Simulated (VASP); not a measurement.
# LaAg (Pm-3m) in VASP: further runs

Runs on LaAg. Level: PBEsol. Tasks: single point.

Everything below comes from runs of VASP 6.6.1. Logs are shortened: lines on timing, memory, paths and dates and some standing lists are left out, and cuts for length are marked.

## Step 1: Starting point

The structure is cubic, space group Pm-3m (No. 221). The conventional cell has a = 3.735 Å, b = 3.735 Å, c = 3.735 Å, α = 90.00°, β = 90.00°, γ = 90.00°. La (site symmetry m-3m) is surrounded by 8 Ag at 3.23 Å. Ag (site symmetry m-3m) is surrounded by 8 La at 3.23 Å.

## Step 2: Single point, PBEsol

The input, INCAR:

```
PREC = Accurate ; ENCUT = 520
EDIFF = 1E-6 ; ISMEAR = 1
SIGMA = 0.1 ; LREAL = F
LASPH = T ; NELM = 100
ALGO = Normal ; ISIF = 2
LWAVE = F ; LCHARG = F
GGA = PS ; NBANDS = 18
```

The input, KPOINTS:

```
Automatic mesh
0
Gamma
  8 8 8
```

The input, POSCAR:

```
LaAg
1.0
    3.7347643403      0.0000000000      0.0000000000
    0.0000000000      3.7347643403      0.0000000000
    0.0000000000      0.0000000000      3.7347643403
La Ag
1 1
Direct
    0.5000000000      0.5000000000      0.5000000000
    0.0000000000      0.0000000000      0.0000000000
```

Potentials or basis: VASP PAW PBE potentials, release 64 (La, Ag).

Launch:

```console
$ cat potpaw_PBE.64/La/POTCAR potpaw_PBE.64/Ag/POTCAR > POTCAR
$ mpirun -np 1 vasp_std > vasp.out
```

OUTCAR:

```text
PREC = Accurate
   ENCUT = 520
   EDIFF = 1E-6
   ISMEAR = 1
   LREAL = F
   LASPH = T
   NELM = 100
   ISIF = 2
   GGA = PS

 ion  position               nearest neighbor table
   1  0.500  0.500  0.500-   2 3.23   2 3.23   2 3.23   2 3.23   2 3.23   2 3.23   2 3.23   2 3.23

   2  0.000  0.000  0.000-   1 3.23   1 3.23   1 3.23   1 3.23   1 3.23   1 3.23   1 3.23   1 3.23

  LATTYP: Found a simple cubic cell.
 ALAT       =     3.7347643403

  Lattice vectors:

 A1 = (   3.7347643403,   0.0000000000,   0.0000000000)
 A2 = (   0.0000000000,   3.7347643403,   0.0000000000)
 A3 = (   0.0000000000,   0.0000000000,   3.7347643403)

Analysis of symmetry for initial positions (statically):
=====================================================================
 Subroutine PRICEL returns:
 Original cell was already a primitive cell.

 Routine SETGRP: Setting up the symmetry group for a
 simple cubic supercell.

 Subroutine GETGRP returns: Found 48 space group operations
 (whereof 48 operations were pure point group operations)
 out of a pool of 48 trial point group operations.

The static configuration has the point symmetry O_h .

Analysis of symmetry for dynamics (positions and initial velocities):
=====================================================================
 Subroutine PRICEL returns:
 Original cell was already a primitive cell.

 Routine SETGRP: Setting up the symmetry group for a
 simple cubic supercell.

 Subroutine GETGRP returns: Found 48 space group operations
 (whereof 48 operations were pure point group operations)
 out of a pool of 48 trial point group operations.

The dynamic configuration has the point symmetry O_h .

 Subroutine INISYM returns: Found 48 space group operations
 (whereof 48 operations are pure point group operations),
 and found     1 'primitive' translations

----------------------------------------------------------------------------------------

                                     Primitive cell

  volume of cell :      52.0942

  direct lattice vectors                    reciprocal lattice vectors
     3.734764340  0.000000000  0.000000000     0.267754511  0.000000000  0.000000000
     0.000000000  3.734764340  0.000000000     0.000000000  0.267754511  0.000000000
     0.000000000  0.000000000  3.734764340     0.000000000  0.000000000  0.267754511

  length of vectors
     3.734764340  3.734764340  3.734764340     0.267754511  0.267754511  0.267754511

  position of ions in fractional coordinates (direct lattice)
     0.500000000  0.500000000  0.500000000
     0.000000000  0.000000000  0.000000000

  ion indices of the primitive-cell ions
   primitive index   ion index
                 1           1
                 2           2

----------------------------------------------------------------------------------------

 KPOINTS: Automatic mesh

Automatic generation of k-mesh.
 Grid dimensions read from file:
 generate k-points for:    8    8    8

 Generating k-lattice:

  Cartesian coordinates                     Fractional coordinates (reciprocal lattice)
     0.033469314  0.000000000  0.000000000     0.125000000  0.000000000  0.000000000
     0.000000000  0.033469314  0.000000000     0.000000000  0.125000000  0.000000000
     0.000000000  0.000000000  0.033469314     0.000000000  0.000000000  0.125000000

  Length of vectors
     0.033469314  0.033469314  0.033469314

  Shift w.r.t. Gamma in fractional coordinates (k-lattice)
     0.000000000  0.000000000  0.000000000

 Subroutine IBZKPT returns following result:
 ===========================================

 Found     35 irreducible k-points:

 Following reciprocal coordinates:
            Coordinates               Weight
  0.000000  0.000000  0.000000      1.000000
  0.125000  0.000000  0.000000      6.000000
  0.250000  0.000000  0.000000      6.000000
  0.375000  0.000000  0.000000      6.000000
  0.500000  0.000000  0.000000      3.000000
  0.125000  0.125000  0.000000     12.000000
[... 16 lines left out ...]
  0.375000  0.375000  0.125000     24.000000
  0.500000  0.375000  0.125000     24.000000
 [... further k-points ...]
   k-points           NKPTS =     35   k-points in BZ     NKDIM =     35   number of bands    NBANDS=     18
   number of dos      NEDOS =    301   number of ions     NIONS =      2
   total plane-waves  NPLWV =  21952
   dimension x,y,z NGX =    28 NGY =   28 NGZ =   28
   dimension x,y,z NGXF=    56 NGYF=   56 NGZF=   56
   ions per type =               1   1
   NGX,Y,Z   is equivalent  to a cutoff of  12.46, 12.46, 12.46 a.u.
   NGXF,Y,Z  is equivalent  to a cutoff of  24.93, 24.93, 24.93 a.u.
 SYSTEM =  unknown system
   PREC   = accura    normal or accurate (medium, high low for compatibility)
   ISTART =      0    job   : 0-new  1-cont  2-samecut
   ICHARG =      2    charge: 1-file 2-atom 10-const
   ISPIN  =      1    spin polarized calculation?
   LNONCOLLINEAR =      F non collinear calculations
   LSORBIT =      F    spin-orbit coupling
   LASPH  =      T    aspherical Exc in radial PAW
   ENCUT  =  520.0 eV  38.22 Ry    6.18 a.u.   6.94  6.94  6.94*2*pi/ulx,y,z
   NELM   =    100;   NELMIN=  2; NELMDL= -5     # of ELM steps
   EDIFF  = 0.1E-05   stopping-criterion for ELM
   LREAL  =      F    real-space projection
   EDIFFG = 0.1E-04   stopping-criterion for IOM
   NSW    =      0    number of steps for IOM
   IBRION =     -1    ionic relax: 0-MD 1-quasi-New 2-CG
   NFREE  =      0    steps in history (QN), initial steepest desc. (CG)
   ISIF   =      2    stress and relaxation
   ISYM   =      2    0-nonsym 1-usesym 2-fastsym
   POTIM  = 0.5000    time-step for ionic-motion
   TEBEG  =    0.0;   TEEND  =   0.0 temperature during run
   PSTRESS=    0.0 pullay stress
   NELECT =      22.0000    total number of electrons
   NUPDOWN=      -1.0000    fix difference up-down
   EMIN   =  10.00;   EMAX   =-10.00  energy-range for DOS
   EFERMI =   0.00;   METHOD = LEGACY
   ISMEAR =     1;   SIGMA  =   0.10  broadening in eV -4-tet -1-fermi 0-gaus
   EFERMI_NEDOS =   21; number of points for ismear=-14 and -15
   IALGO  =     38    algorithm
   IMIX   =      4    mixing-type and parameters
     AMIX     =   0.40;   BMIX     =  1.00
     AMIX_MAG =   1.60;   BMIX_MAG =  1.00
  volume/ion in A,a.u.               =      26.05       175.77
  Fermi-wavevector in a.u.,A,eV,Ry     =   1.228247  2.321051 20.525636  1.508592
  Thomas-Fermi vector in A             =   2.363180
   LORBIT       =      0    0 simple, 1 ext, 2 COOP (PROOUT), +10 PAW based schemes
   GGA     = PS    functional components
   LHFCALC =     F    Hartree Fock is set to
   AEXX    =    0.0000 exact exchange contribution
   IVDW    =     0    specifies the selected vdW correction
   LEPSILON=     F    determine dielectric tensor
   LRPA    =     F    only Hartree local field effects (RPA)
 non-spin polarized calculation
 Methfessel and Paxton  Order N= 1 SIGMA  =   0.10
  energy-cutoff  :      520.00
  volume of cell :       52.09
 maximum number of plane-waves:      1420
 NGX is ok and might be reduce to    28
   NGX = 13   NGY = 13   NGZ = 13

 number of electron      21.9999988 magnetization

 Free energy of the ion-electron system (eV)
  ---------------------------------------------------
  ext. energy  EPLUGINS =         0.00000000
  ---------------------------------------------------
  free energy    TOTEN  =        -9.11182485 eV

  energy without entropy =       -9.11308223  energy(sigma->0) =       -9.11224398

 E-fermi :   8.5342     XC(G=0): -10.7502

 val. band max:        8.5050124650   @ k =   0.2500   0.0000   0.0000
 cond. band min:       8.5788544687   @ k =   0.5000   0.3750   0.0000
 fundamental gap:      0.0738420037
 Fermi energy:         8.5342314071

 k-point     1 :       0.0000    0.0000    0.0000
  band No.  band energies     occupation
      1     -24.4800      2.00000
      2      -7.8087      2.00000
      3      -7.8087      2.00000
      4      -7.8087      2.00000
      5       3.0745      2.00000
      6       3.0745      2.00000
[... 10 lines left out ...]
     17      10.2747     -0.00000
     18      10.2747     -0.00000

 k-point     2 :       0.1250    0.0000    0.0000
  band No.  band energies     occupation
      1     -24.4694      2.00000
      2      -7.9482      2.00000
      3      -7.7996      2.00000
      4      -7.7996      2.00000
      5       3.1108      2.00000
      6       3.1831      2.00000
[... 10 lines left out ...]
     17      10.2979     -0.00000
     18      10.2979     -0.00000

 k-point     3 :       0.2500    0.0000    0.0000
  band No.  band energies     occupation
      1     -24.4437      2.00000
      2      -8.2657      2.00000
      3      -7.7775      2.00000
      4      -7.7775      2.00000
      5       3.2017      2.00000
      6       3.4438      2.00000
[... 10 lines left out ...]
     17      10.3562     -0.00000
     18      10.3693     -0.00000

 k-point     4 :       0.3750    0.0000    0.0000
  band No.  band energies     occupation
      1     -24.4177      2.00000
      2      -8.5602      2.00000
      3      -7.7552      2.00000
      4      -7.7552      2.00000
      5       3.2977      2.00000
      6       3.6969      2.00000
[... 375 lines left out ...]
      4      -7.8195      2.00000
      5       3.4081      2.00000
      6       3.4228      2.00000
[... 10 lines left out ...]
     17      10.5212     -0.00000
     18      10.5738      0.00000

 k-point    23 :       0.3750    0.3750    0.1250
  band No.  band energies     occupation
      1     -24.3501      2.00000
      2      -8.4257      2.00000
      3      -8.4028      2.00000
      4      -7.7996      2.00000
      5       3.3538      2.00000
      6       3.3716      2.00000
[... 10 lines left out ...]
     17      10.5376      0.00000
     18      10.6287      0.00000

 k-point    24 :       0.5000    0.3750    0.1250
  band No.  band energies     occupation
      1     -24.3400      2.00000
      2      -8.5201      2.00000
      3      -8.3925      2.00000
      4      -7.7858      2.00000
      5       3.3236      2.00000
      6       3.3265      2.00000
[... 10 lines left out ...]
     17      10.5779      0.00000
     18      10.6809      0.00000

 [... further k-points ...]
[... 5 lines left out ...]
  --------------------------------------------------------------------------------------
  -------------------------------------------------------------------------------------
  Total        0.2018214      0.2018214      0.2018214     -0.0000000      0.0000000     -0.0000000
  in kB        6.2070930      6.2070930      6.2070930     -0.0000000      0.0000000     -0.0000000
  external PRESSURE =       6.2070930 kB  Pullay stress =       0.0000000 kB

 VOLUME and BASIS-vectors are now :
 -----------------------------------------------------------------------------
  energy-cutoff  :      520.00
  volume of cell :       52.09
      direct lattice vectors                 reciprocal lattice vectors
     3.734764340  0.000000000  0.000000000     0.267754511  0.000000000  0.000000000
     0.000000000  3.734764340  0.000000000     0.000000000  0.267754511  0.000000000
     0.000000000  0.000000000  3.734764340     0.000000000  0.000000000  0.267754511

 POSITION                                       TOTAL-FORCE (eV/Angst)
 -----------------------------------------------------------------------------------
      1.86738      1.86738      1.86738         0.000000      0.000000      0.000000
      0.00000      0.00000      0.00000         0.000000      0.000000      0.000000
 -----------------------------------------------------------------------------------
    total drift:                               -0.000000      0.000000      0.000000

  FREE ENERGIE OF THE ION-ELECTRON SYSTEM (eV)
  ---------------------------------------------------
  free  energy   TOTEN  =        -9.1118248503 eV

  energy  without entropy=       -9.1130822328  energy(sigma->0) =       -9.11224398
```

Wall time 24 s (1 thread of Intel Xeon Platinum 8488C (Sapphire Rapids), shared host); peak memory 0.19 GiB.

What came out:

```
Free energy            : -9.1118 eV
Pressure               : 0.6 GPa
Band gap on the k mesh : none (metal or under the smearing width)
```

Levels at points of the mesh, in eV from the Fermi level:
| k point | band 8 | band 9 | band 10 | band 11 | band 12 | band 13 | band 14 | band 15 |
| --- | --- | --- | --- | --- | --- | --- | --- | --- |
| (0.00, 0.00, 0.00) | -4.77 | -4.77 | -4.77 | 0.14 | 0.14 | 1.71 | 1.71 | 1.71 |
| (0.50, 0.00, 0.00) | -4.74 | -4.71 | -2.33 | -1.76 | -0.21 | 1.35 | 1.35 | 1.69 |
| (0.50, 0.50, 0.00) | -5.08 | -4.36 | -2.71 | 0.88 | 0.91 | 0.91 | 1.70 | 1.73 |
| (0.50, 0.50, 0.50) | -4.34 | -4.34 | -1.84 | -1.84 | -1.84 | 0.10 | 1.78 | 1.78 |

Caveat: the PAW data sets were made with another functional, which shifts forces and pressure a little.

## Step 3: Single point, PBEsol

This run uses another cell than the first one, of 26.58 Å³/atom, 1.020 times its volume.

The input, INCAR:

```
SYSTEM = LaAg
PREC = Accurate
ENCUT = 520
EDIFF = 1E-7
ISMEAR = 1
SIGMA = 0.1
LREAL = .FALSE.
LASPH = .TRUE.
NELM = 60
ALGO = Normal
ISIF = 2
LWAVE = .FALSE.
LCHARG = .FALSE.
GGA = PS
NBANDS = 18
```

The input, KPOINTS:

```
Automatic mesh
0
G
  8 8 8
  0 0 0
```

The input, POSCAR:

```
LaAg
1.0
    3.7600000000      0.0000000000      0.0000000000
    0.0000000000      3.7600000000      0.0000000000
    0.0000000000      0.0000000000      3.7600000000
La Ag
1 1
Direct
    0.5000000000      0.5000000000      0.5000000000
    0.0000000000      0.0000000000      0.0000000000
```

Potentials or basis: VASP PAW PBE potentials, release 64 (La, Ag).

Launch:

```console
$ cat potpaw_PBE.64/La/POTCAR potpaw_PBE.64/Ag/POTCAR > POTCAR
$ mpirun -np 1 vasp_std > vasp.out
```

Run time: 27 s. Hardware: 1 thread of Intel Xeon Platinum 8488C (Sapphire Rapids), shared host; peak memory 0.19 GiB.

It converged, with:

```
Free energy            : -9.1124 eV
Pressure               : -0.5 GPa
Band gap on the k mesh : none (metal or under the smearing width)
```

Levels at points of the mesh, in eV from the Fermi level:
```tsv
k point	band 9	band 10	band 11	band 12	band 13	band 14
(0.00, 0.00, 0.00)	-4.71	-4.71	0.14	0.14	1.67	1.67
(0.50, 0.00, 0.00)	-4.65	-2.31	-1.78	-0.18	1.35	1.35
(0.50, 0.50, 0.00)	-4.31	-2.67	0.85	0.89	0.89	1.66
(0.50, 0.50, 0.50)	-4.30	-1.78	-1.78	-1.78	0.10	1.72
```

Caveat: the PAW data sets were made with another functional, which shifts forces and pressure a little. Spin-orbit coupling is left out, which matters for the levels of La.

## Step 4: Single point, PBEsol

This run uses another cell than the first one, of 27.11 Å³/atom, 1.041 times its volume.

The input, INCAR:

```
SYSTEM = LaAg
ALGO = Normal
EDIFF = 1E-6
ENCUT = 520
GGA = PS
ISIF = 2
ISMEAR = 1
LASPH = .True.
LCHARG = .False.
LREAL = .False.
LWAVE = .False.
NBANDS = 18
NELM = 80
PREC = Accurate
SIGMA = 0.1
```

The input, KPOINTS:

```
k-points
0
Gamma
  8 8 8
  0 0 0
```

The input, POSCAR:

```
LaAg
1.0
    3.7849013879      0.0000000000      0.0000000000
    0.0000000000      3.7849013879      0.0000000000
    0.0000000000      0.0000000000      3.7849013879
La Ag
1 1
Direct
    0.5000000000      0.5000000000      0.5000000000
    0.0000000000      0.0000000000      0.0000000000
```

Launch:

```console
$ cat potpaw_PBE.64/La/POTCAR potpaw_PBE.64/Ag/POTCAR > POTCAR
$ mpirun -np 1 vasp_std > vasp.out
```

Wall time 25 s (1 thread of Intel Xeon Platinum 8488C (Sapphire Rapids), shared host); peak memory 0.19 GiB.

Results (log left out):

| Property | Result |
| --- | --- |
| Free energy | -9.1054 eV |
| Pressure | -1.6 GPa |
| Band gap on the k mesh | none (metal or under the smearing width) |

Levels at points of the mesh, in eV from the Fermi level:
```tsv
k point	band 7	band 8	band 9	band 10	band 11	band 12	band 13	band 14	band 15	band 16
(0.00, 0.00, 0.00)	-5.27	-4.65	-4.65	-4.65	0.14	0.14	1.62	1.62	1.62	1.65
(0.50, 0.00, 0.00)	-4.66	-4.63	-4.60	-2.28	-1.80	-0.16	1.34	1.34	1.60	1.62
(0.50, 0.50, 0.00)	-4.94	-4.94	-4.27	-2.63	0.82	0.87	0.87	1.61	1.63	1.63
(0.50, 0.50, 0.50)	-4.71	-4.26	-4.26	-1.72	-1.72	-1.72	0.10	1.67	1.67	1.67
```

Caveat: the PAW data sets were made with another functional, which shifts forces and pressure a little. The run has no spin-orbit coupling, so splittings on La are missing.

(Part 1 of 2 ends here.)
